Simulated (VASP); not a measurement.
**Tl3Pb2: single point with PBE**

Tl3Pb2, a slab with vacuum:

```
Tl Pb
1.0
     3.48635    0.00000    0.00000
    -1.74318    3.01927    0.00000
     0.00000    0.00000   26.62644
Tl Pb
3 2
Direct
  0.33333 0.66667 0.28167
  0.00000 0.00000 0.50000
  0.66667 0.33333 0.71833
  0.66667 0.33333 0.39084
  0.33333 0.66667 0.60916
```

The cell isn't the ideal one: the (0 0 1) slab of TlPb, cut from the database cell, not relaxed.

```json
{
 "Program": "VASP 6.6.1",
 "Task": "single point",
 "Functional": "PBE",
 "Potentials or basis": "VASP PAW PBE potentials, release 64 (Tl_d, Pb_d)",
 "Cutoff": "520 eV",
 "k mesh": "9 × 9 × 1",
 "Occupations": "fermi-dirac, width 0.05 eV",
 "Spin": "no spin polarisation",
 "Dipole correction": "yes",
 "Further INCAR settings": "ALGO = Normal; EDIFF = 1e-07; NBANDS = 42"
}
```

* Largest force: 0.040 eV/Å
* Band gap on the k mesh: none (metal or under the smearing width)
* Work function of the upper face: 3.77 eV
* Work function of the lower face: 3.77 eV

Forces on the atoms (eV/Å):
```
Tl   0.000  0.000 -0.040
Tl   0.000  0.000  0.000
Tl   0.000  0.000  0.040
Pb   0.000  0.000  0.035
Pb   0.000  0.000 -0.035
```

Levels at points of the mesh, in eV from the Fermi level:
```tsv
k point	band 31	band 32	band 33	band 34	band 35	band 36
(0.00, 0.00, 0.00)	-2.75	-1.20	0.88	2.51	3.71	3.80
```

Wall time 3 min on 1 thread of Intel(R) Xeon(R) 6975P-C (Granite Rapids), with other jobs on the host, peak memory 0.43 GiB.

The run has no spin-orbit coupling, so splittings on Pb, Tl are missing.
